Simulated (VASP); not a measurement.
Here is a VASP 6.6.1 calculation.

INCAR

```
PREC = Accurate
ENCUT = 520
EDIFF = 1E-7
ISMEAR = 0
SIGMA = 0.011
LREAL = F
LASPH = T
NELM = 100
ALGO = Normal
ISIF = 2
LWAVE = F
LCHARG = T
ISPIN = 2
MAGMOM = 1 1 0 0 0 0
LORBIT = 11
LMAXMIX = 6
GGA = PE
LELF = T
LVHAR = T
```

File KPOINTS:

```
Automatic mesh
0
Gamma
  6 6 3
```

POSCAR

```
CeTe2
1.0
    4.5200000000      0.0000000000      0.0000000000
    0.0000000000      4.5200000000      0.0000000000
    0.0000000000      0.0000000000      9.1200000000
Ce Te
2 4
Direct
    0.0000000000      0.5000000000      0.7400000000
    0.5000000000      0.0000000000      0.2600000000
    0.0000000000      0.5000000000      0.3750000000
    0.5000000000      0.0000000000      0.6250000000
    0.5000000000      0.5000000000      0.0000000000
    0.0000000000      0.0000000000      0.0000000000
```

Potentials or basis: VASP PAW PBE potentials, release 64 (Ce, Te).

Run with:

```bash
$ cat potpaw_PBE.64/Ce/POTCAR potpaw_PBE.64/Te/POTCAR > POTCAR
$ mpirun -np 1 vasp_std > vasp.out
```

Task: Predict the largest force.

Result: 0.568 eV/Å.

Task: Estimate the site moments.

Result: Ce +0.87; Te -0.03, -0.01 μB.

Task: What does it give for the pressure?

Result: 0.0 GPa.

Forces on the atoms (eV/Å):
```
Ce   0.000  0.000 -0.568
Ce   0.000  0.000  0.568
Te   0.000  0.000 -0.331
Te   0.000  0.000  0.331
Te   0.000  0.000  0.000
Te   0.000  0.000  0.000
```

Caveat: the magnetic or orbital state may not be the lowest. The state reached can hang on the start; a lower one may exist.

Time and hardware: the PBE single point behind this (6 atoms in its input) took 4.4 min on one MPI rank of Intel Xeon 6975P-C (Granite Rapids). The host was shared with other jobs.
